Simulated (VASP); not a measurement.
# TaAgO3: the relaxed cell at several levels, part 3 of 4

How close do the usual functionals, with and without dispersion, come to the cell of TaAgO3? The start is a cell from a database of measured crystal structures.

VASP 6.6.1, plane waves and PAW; the level of theory is named at each step.

So far. Step 3 (Relaxation with PBEsol): It ends at 11.97 Å³/atom, -1.1 % from the start, with 0.00 GPa left. Step 4 (Relaxation with r2SCAN): It ends at 12.15 Å³/atom, +0.4 % from the start, with -0.04 GPa left.

**5. Relaxation with r2SCAN + rVV10**

This step: r2SCAN with rVV10; plane waves and PAW (Ta_pv, Ag, O) (VASP 6.6.1).

LUSE_VDW switches on a nonlocal correlation term for dispersion.

File INCAR:

```
SYSTEM = TaAgO3
PREC = Accurate
ENCUT = 560
EDIFF = 1E-06
NELM = 100
ISMEAR = -1
SIGMA = 0.05
LREAL = .FALSE.
ALGO = Normal
METAGGA = R2SCAN
LUSE_VDW = .TRUE.
IVDW_NL = 2
BPARAM = 11.95
CPARAM = 0.0093
LASPH = .TRUE.
NBANDS = 50
LORBIT = 11
LWAVE = .FALSE.
LCHARG = .FALSE.
KPAR = 8
IBRION = 2
NSW = 60
ISIF = 3
EDIFFG = -0.01
```

File POSCAR:

```
TaAgO3
1.0
    2.7640500000      1.5958250116      4.5719666667
   -2.7640500000      1.5958250116      4.5719666667
    0.0000000000     -3.1916500231      4.5719666667
Ta Ag O
2 2 6
Direct
    0.0000000000      0.0000000000      0.0000000000
    0.5000000000      0.5000000000      0.5000000000
    0.2492000000      0.2492000000      0.2492000000
    0.7492000000      0.7492000000      0.7492000000
    0.8108000000      0.7009000000      0.2413000000
    0.2413000000      0.8108000000      0.7009000000
    0.7009000000      0.2413000000      0.8108000000
    0.7413000000      0.2009000000      0.3108000000
    0.2009000000      0.3108000000      0.7413000000
    0.3108000000      0.7413000000      0.2009000000
```

File KPOINTS:

```
Automatic mesh
0
Gamma
5 5 5
0 0 0
```

PAW data sets: Ta_pv, Ag and O (PBE family, release 64).

On the command line:

```sh
mpirun -np 8 vasp_std
```

What it wrote:

```text
[banner, memory and clock lines left out]
running    8 mpi-ranks, on    1 nodes
[...]
[... a notice as in an earlier step ...]

|                                                                             |
|               ----> ADVICE to this user running VASP <----                  |
|                                                                             |
|     You have switched on vdW-DFT.                                           |
|     This routine was written and supplied by Jiri Klimes. We recommend      |
|     that you carefully read and cite the following publications:            |
|       J. Klimes, D.R. Bowler, A. Michelides                                 |
|          J. Phys.: Cond Matt. 22 022201 (2010)                              |
|       J. Klimes, D.R. Bowler, A. Michelides                                 |
|          Phys. Rev. B. 83, 195131 (2011)                                    |
|     and references therein.                                                 |
|                                                                             |

 [... a notice as in an earlier step ...]

 LDA part: xc-table for (None), standard interpolation
 POSCAR, INCAR and KPOINTS ok, starting setup
[...]
entering main loop
       N       E                     dE             d eps       ncg     rms          rms(c)
Total rVV10 correction in eV:      1.9392286    89.4397775
Total rVV10 correction in eV:      1.9392286    89.4397775
Total rVV10 correction in eV:      1.9392286    89.4397775
Total rVV10 correction in eV:      1.9392286    89.4397775
Total rVV10 correction in eV:      1.9392286    89.4397775
Total rVV10 correction in eV:      1.9392286    89.4397775
Total rVV10 correction in eV:      1.9392286    89.4397775
Total rVV10 correction in eV:      1.9392286    89.4397775
DAV:   1     0.643833445352E+03    0.64383E+03   -0.46354E+04  1900   0.176E+03
DAV:   2    -0.172172792536E+03   -0.81601E+03   -0.77121E+03  2098   0.469E+02
DAV:   3    -0.234941929108E+03   -0.62769E+02   -0.61985E+02  2236   0.130E+02
DAV:   4    -0.236025236853E+03   -0.10833E+01   -0.10797E+01  2144   0.181E+01
DAV:   5    -0.236042722826E+03   -0.17486E-01   -0.17475E-01  2198   0.213E+00    0.505E+01
Total rVV10 correction in eV:      2.0358693    89.4397774
Total rVV10 correction in eV:      2.0358693    89.4397774
Total rVV10 correction in eV:      2.0358693    89.4397774
Total rVV10 correction in eV:      2.0358693    89.4397774
Total rVV10 correction in eV:      2.0358693    89.4397774
Total rVV10 correction in eV:      2.0358693    89.4397774
Total rVV10 correction in eV:      2.0358693    89.4397774
Total rVV10 correction in eV:      2.0358693    89.4397774
DAV:   6    -0.195231995584E+03    0.40811E+02   -0.60789E+01  2288   0.497E+01    0.203E+01
[...]
Total rVV10 correction in eV:      2.0872601    89.4397773
Total rVV10 correction in eV:      2.0872601    89.4397773
Total rVV10 correction in eV:      2.0872601    89.4397773
DAV:  13    -0.195819431479E+03    0.26857E-04   -0.11613E-04  2254   0.791E-02    0.977E-03
Total rVV10 correction in eV:      2.0872362    89.4397773
Total rVV10 correction in eV:      2.0872362    89.4397773
Total rVV10 correction in eV:      2.0872362    89.4397773
Total rVV10 correction in eV:      2.0872362    89.4397773
Total rVV10 correction in eV:      2.0872362    89.4397773
Total rVV10 correction in eV:      2.0872362    89.4397773
Total rVV10 correction in eV:      2.0872362    89.4397773
Total rVV10 correction in eV:      2.0872362    89.4397773
DAV:  14    -0.195819431072E+03    0.40653E-06   -0.18662E-05  2068   0.218E-02    0.658E-03
Total rVV10 correction in eV:      2.0872525    89.4397773
Total rVV10 correction in eV:      2.0872525    89.4397773
Total rVV10 correction in eV:      2.0872525    89.4397773
Total rVV10 correction in eV:      2.0872525    89.4397773
Total rVV10 correction in eV:      2.0872525    89.4397773
Total rVV10 correction in eV:      2.0872525    89.4397773
Total rVV10 correction in eV:      2.0872525    89.4397773
Total rVV10 correction in eV:      2.0872525    89.4397773
DAV:  15    -0.195819430711E+03    0.36107E-06   -0.15898E-06  1178   0.899E-03
Total rVV10 correction in eV:      2.0872412    89.4397773
Total rVV10 correction in eV:      2.0872412    89.4397773
Total rVV10 correction in eV:      2.0872412    89.4397773
Total rVV10 correction in eV:      2.0872412    89.4397773
Total rVV10 correction in eV:      2.0872412    89.4397773
Total rVV10 correction in eV:      2.0872412    89.4397773
Total rVV10 correction in eV:      2.0872412    89.4397773
Total rVV10 correction in eV:      2.0872412    89.4397773
Total rVV10 correction in eV:      2.0872581    89.4397773
Total rVV10 correction in eV:      2.0872581    89.4397773
Total rVV10 correction in eV:      2.0872581    89.4397773
Total rVV10 correction in eV:      2.0872581    89.4397773
Total rVV10 correction in eV:      2.0872581    89.4397773
Total rVV10 correction in eV:      2.0872581    89.4397773
Total rVV10 correction in eV:      2.0872581    89.4397773
Total rVV10 correction in eV:      2.0872581    89.4397773
   1 F= -.19581943E+03 E0= -.19581943E+03  d E =-.195819E+03
[... from here on, the cycles between the ionic steps are left out ...]
   2 F= -.19592169E+03 E0= -.19592169E+03  d E =-.102263E+00
   3 F= -.19592181E+03 E0= -.19592181E+03  d E =-.102379E+00
   4 F= -.19591012E+03 E0= -.19591012E+03  d E =0.116869E-01
   5 F= -.19593529E+03 E0= -.19593529E+03  d E =-.134760E-01
   6 F= -.19593528E+03 E0= -.19593528E+03  d E =-.134731E-01
   7 F= -.19593708E+03 E0= -.19593708E+03  d E =-.180004E-02
   8 F= -.19594038E+03 E0= -.19594038E+03  d E =-.509991E-02
[...]
opt :   4.8477  next Energy=  -195.940754 (dE=-0.547E-02)
[...]
N       E                     dE             d eps       ncg     rms          rms(c)
Total rVV10 correction in eV:      2.0804420    89.4397775
Total rVV10 correction in eV:      2.0804420    89.4397775
Total rVV10 correction in eV:      2.0804420    89.4397775
Total rVV10 correction in eV:      2.0804420    89.4397775
Total rVV10 correction in eV:      2.0804420    89.4397775
Total rVV10 correction in eV:      2.0804420    89.4397775
Total rVV10 correction in eV:      2.0804420    89.4397775
Total rVV10 correction in eV:      2.0804420    89.4397775
```

Elapsed: 31 min, on 8 MPI ranks of Intel Xeon Platinum 8259CL at 2.50GHz (Skylake/Cascade Lake), shared host.

The run was cut off at its time limit.

By then 8 ionic steps had been finished.

More ranks or a longer limit would be the way on, or going on from the last geometry.

**6. Relaxation with rev-vdW-DF2**

This step: rev-vdW-DF2; plane waves and PAW (Ta_pv, Ag, O) (VASP 6.6.1).

rev-vdW-DF2 revises the exchange of vdW-DF2 for solids.

Changes to INCAR since step 5:

```diff
@@ -9,7 +9,8 @@
 ALGO = Normal
-METAGGA = R2SCAN
+GGA = MK
+AGGAC = 0
 LUSE_VDW = .TRUE.
-IVDW_NL = 2
-BPARAM = 11.95
-CPARAM = 0.0093
+PARAM1 = 0.1234
+PARAM2 = 0.711357
+ZAB_VDW = -1.8867
 LASPH = .TRUE.
```

POSCAR is that of step 5.

KPOINTS is that of step 5.

On the command line:

```sh
mpirun -np 8 vasp_std
```

What it wrote:

```text
[banner, memory and clock lines left out]
running    8 mpi-ranks, on    1 nodes
[...]
[... a notice as in an earlier step ...]

 [... a notice as in an earlier step ...]

 [... a notice as in an earlier step ...]

 LDA part: xc-table for (Slater+PW92), standard interpolation
 POSCAR, INCAR and KPOINTS ok, starting setup
[...]
entering main loop
       N       E                     dE             d eps       ncg     rms          rms(c)
DAV:   1     0.781591382468E+03    0.78159E+03   -0.45433E+04  1900   0.172E+03
DAV:   2    -0.157966979087E+02   -0.79739E+03   -0.75368E+03  2106   0.458E+02
DAV:   3    -0.766471604748E+02   -0.60850E+02   -0.60111E+02  2236   0.127E+02
DAV:   4    -0.776705341720E+02   -0.10234E+01   -0.10201E+01  2136   0.176E+01
[...]
DAV:  12    -0.611318215714E+02    0.42151E-04   -0.74935E-05  2168   0.434E-02    0.596E-02
DAV:  13    -0.611317912476E+02    0.30324E-04   -0.20142E-04  2118   0.782E-02    0.116E-02
DAV:  14    -0.611317914808E+02   -0.23313E-06   -0.76015E-06  2016   0.164E-02
   1 F= -.61131791E+02 E0= -.61131791E+02  d E =-.611318E+02
[... from here on, the cycles between the ionic steps are left out ...]
   2 F= -.61181211E+02 E0= -.61181211E+02  d E =-.494194E-01
   3 F= -.61237100E+02 E0= -.61237100E+02  d E =-.105309E+00
   4 F= -.61276586E+02 E0= -.61276586E+02  d E =-.394861E-01
   5 F= -.61276658E+02 E0= -.61276658E+02  d E =-.395582E-01
   6 F= -.61279931E+02 E0= -.61279931E+02  d E =-.327267E-02
   7 F= -.61281295E+02 E0= -.61281295E+02  d E =-.463622E-02
[...]
N       E                     dE             d eps       ncg     rms          rms(c)
DAV:   1    -0.612833485557E+02   -0.20538E-02   -0.35288E-01  1900   0.314E+00    0.220E-01
 hard stop encountered!  aborting job ...
|                                                                             |
|           W    W    AA    RRRRR   N    N  II  N    N   GGGG   !!!           |
|           W    W   A  A   R    R  NN   N  II  NN   N  G    G  !!!           |
|           W    W  A    A  R    R  N N  N  II  N N  N  G       !!!           |
|           W WW W  AAAAAA  RRRRR   N  N N  II  N  N N  G  GGG   !            |
|           WW  WW  A    A  R   R   N   NN  II  N   NN  G    G                |
|           W    W  A    A  R    R  N    N  II  N    N   GGGG   !!!           |
|                                                                             |
|     The electronic self-consistency was not achieved in the given           |
|     number of steps (NELM). The forces and other quantities evaluated       |
|     might not be reliable so examine the results carefully. If you find     |
|     spurious results, we suggest increasing NELM, if you were close to      |
|     convergence or switching to a different ALGO or adjusting the           |
|     density mixing parameters otherwise.                                    |
|                                                                             |

 soft stop encountered!  aborting job ...
```

Run time: 31 min. Hardware: 8 MPI ranks.

The run was stopped at its time limit, by a STOPCAR file.

By then 7 ionic steps had been finished.

More ranks or a longer limit would be the way on, or going on from the last geometry.

**7. Relaxation with AM05**

This step: AM05; plane waves and PAW (Ta_pv, Ag, O) (VASP 6.6.1).

AM05 is built from the electron gas and the surface model, and does well on lattice constants.

Changes to INCAR since step 6:

```diff
@@ -9,10 +9,5 @@
 ALGO = Normal
-GGA = MK
-AGGAC = 0
-LUSE_VDW = .TRUE.
-PARAM1 = 0.1234
-PARAM2 = 0.711357
-ZAB_VDW = -1.8867
+GGA = AM
+NBANDS = 50
 LASPH = .TRUE.
-NBANDS = 50
 LORBIT = 11
```

POSCAR is that of step 6.

KPOINTS is that of step 6.

On the command line:

```sh
mpirun -np 8 vasp_std
```

What it wrote:

```text
[... set-up lines as in an earlier step ...]
 entering main loop
       N       E                     dE             d eps       ncg     rms          rms(c)
DAV:   1     0.759081539437E+03    0.75908E+03   -0.45343E+04  1900   0.172E+03
DAV:   2    -0.340731570887E+02   -0.79315E+03   -0.75002E+03  2106   0.457E+02
DAV:   3    -0.941996166461E+02   -0.60126E+02   -0.59366E+02  2244   0.126E+02
DAV:   4    -0.952228555530E+02   -0.10232E+01   -0.10199E+01  2120   0.175E+01
[...]
DAV:  12    -0.805923128380E+02    0.21557E-04   -0.59915E-05  2166   0.396E-02    0.559E-02
DAV:  13    -0.805922903360E+02    0.22502E-04   -0.16988E-04  2084   0.727E-02    0.117E-02
DAV:  14    -0.805922911073E+02   -0.77127E-06   -0.62772E-06  2024   0.147E-02
   1 F= -.80592291E+02 E0= -.80592291E+02  d E =-.805923E+02
[... from here on, the cycles between the ionic steps are left out ...]
   2 F= -.80689521E+02 E0= -.80689521E+02  d E =-.972302E-01
   3 F= -.80690583E+02 E0= -.80690583E+02  d E =-.982919E-01
   4 F= -.80685189E+02 E0= -.80685189E+02  d E =0.539431E-02
   5 F= -.80707350E+02 E0= -.80707350E+02  d E =-.167672E-01
   6 F= -.80712279E+02 E0= -.80712279E+02  d E =-.492839E-02
   7 F= -.80721482E+02 E0= -.80721482E+02  d E =-.141321E-01
   8 F= -.80712053E+02 E0= -.80712053E+02  d E =-.470304E-02
   9 F= -.80722716E+02 E0= -.80722716E+02  d E =-.153655E-01
  10 F= -.80725745E+02 E0= -.80725745E+02  d E =-.302887E-02
  11 F= -.80726465E+02 E0= -.80726465E+02  d E =-.374895E-02
  12 F= -.80729303E+02 E0= -.80729303E+02  d E =-.283800E-02
  13 F= -.80730349E+02 E0= -.80730348E+02  d E =-.388379E-02
  14 F= -.80730350E+02 E0= -.80730350E+02  d E =-.388519E-02
  15 F= -.80730625E+02 E0= -.80730625E+02  d E =-.275457E-03
  16 F= -.80730654E+02 E0= -.80730654E+02  d E =-.303851E-03
  17 F= -.80730823E+02 E0= -.80730823E+02  d E =-.168944E-03
 trial-energy change:   -0.000169  1 .order   -0.000168   -0.000282   -0.000054
 step:   0.9097(harm=  0.9097)  dis= 0.00066  next Energy=   -80.730828 (dE=-0.174E-03)
 reached required accuracy - stopping structural energy minimisation
```

It took 8.5 min on 8 MPI ranks; peak memory 3.5 GiB.

Parts of OUTCAR (step 7):

```text
  Total        0.0132395      0.0132395     -0.0779724      0.0000000     -0.0000000      0.0000000
  in kB        0.1767679      0.1767679     -1.0410523      0.0000000     -0.0000000      0.0000000
  external PRESSURE =      -0.2291721 kB  Pullay stress =       0.0000000 kB

 POSITION                                       TOTAL-FORCE (eV/Angst)
 -----------------------------------------------------------------------------------
      0.00000      0.00000      0.00943        -0.000000     -0.000000     -0.001613
     -0.00000      0.00000      6.92769        -0.000000     -0.000000     -0.001613
     -0.00000      0.00000      3.46150        -0.000000      0.000000      0.005769
     -0.00000      0.00000     10.37977        -0.000000      0.000000      0.005769
      0.36627      1.58319      8.07752         0.000627     -0.006819     -0.001386
     -1.55422     -0.47439      8.07752         0.005592      0.003953     -0.001386
      1.18795     -1.10880      8.07752        -0.006219      0.002866     -0.001386
      1.55263      0.47347      5.77143         0.006219      0.002866     -0.001386
     -0.36627     -1.58135      5.77143        -0.000627     -0.006819     -0.001386
     -1.18635      1.10788      5.77143        -0.005592      0.003953     -0.001386
 -----------------------------------------------------------------------------------
    total drift:                               -0.000000      0.000000      0.000215

  FREE ENERGIE OF THE ION-ELECTRON SYSTEM (eV)
  ---------------------------------------------------
  free  energy   TOTEN  =       -80.7308226986 eV

  energy  without entropy=      -80.7308226922  energy(sigma->0) =      -80.73082270

[... 2 parts as in an earlier step ...]

[... 2 further parts left out ...]
[key lines of the parts left out:]
E-fermi :   5.0370
```

It ends at 12.00 Å³/atom, -0.8 % from the start, with -0.02 GPa left.

[end of part 3 of 4]

[Lines on the potential files, build, host, timing and source positions are cut from VASP's logs without a mark.]

[Logs are printed without paths, hosts, clocks, repeated set-up lines and the standing remarks that a program may print on its own settings, such as how far it seeks lower states.]

[Hosts, paths, dates, database ids (printed as entryN), source tags and the programs' standing remarks are cut or masked in the printed files.]

[A measured line is paired with the nearest computed mode of its activity, which favours agreement.]

[In band tables of VASP the shares of atoms and orbitals are scaled to a sum of 1 inside the atoms' spheres.]
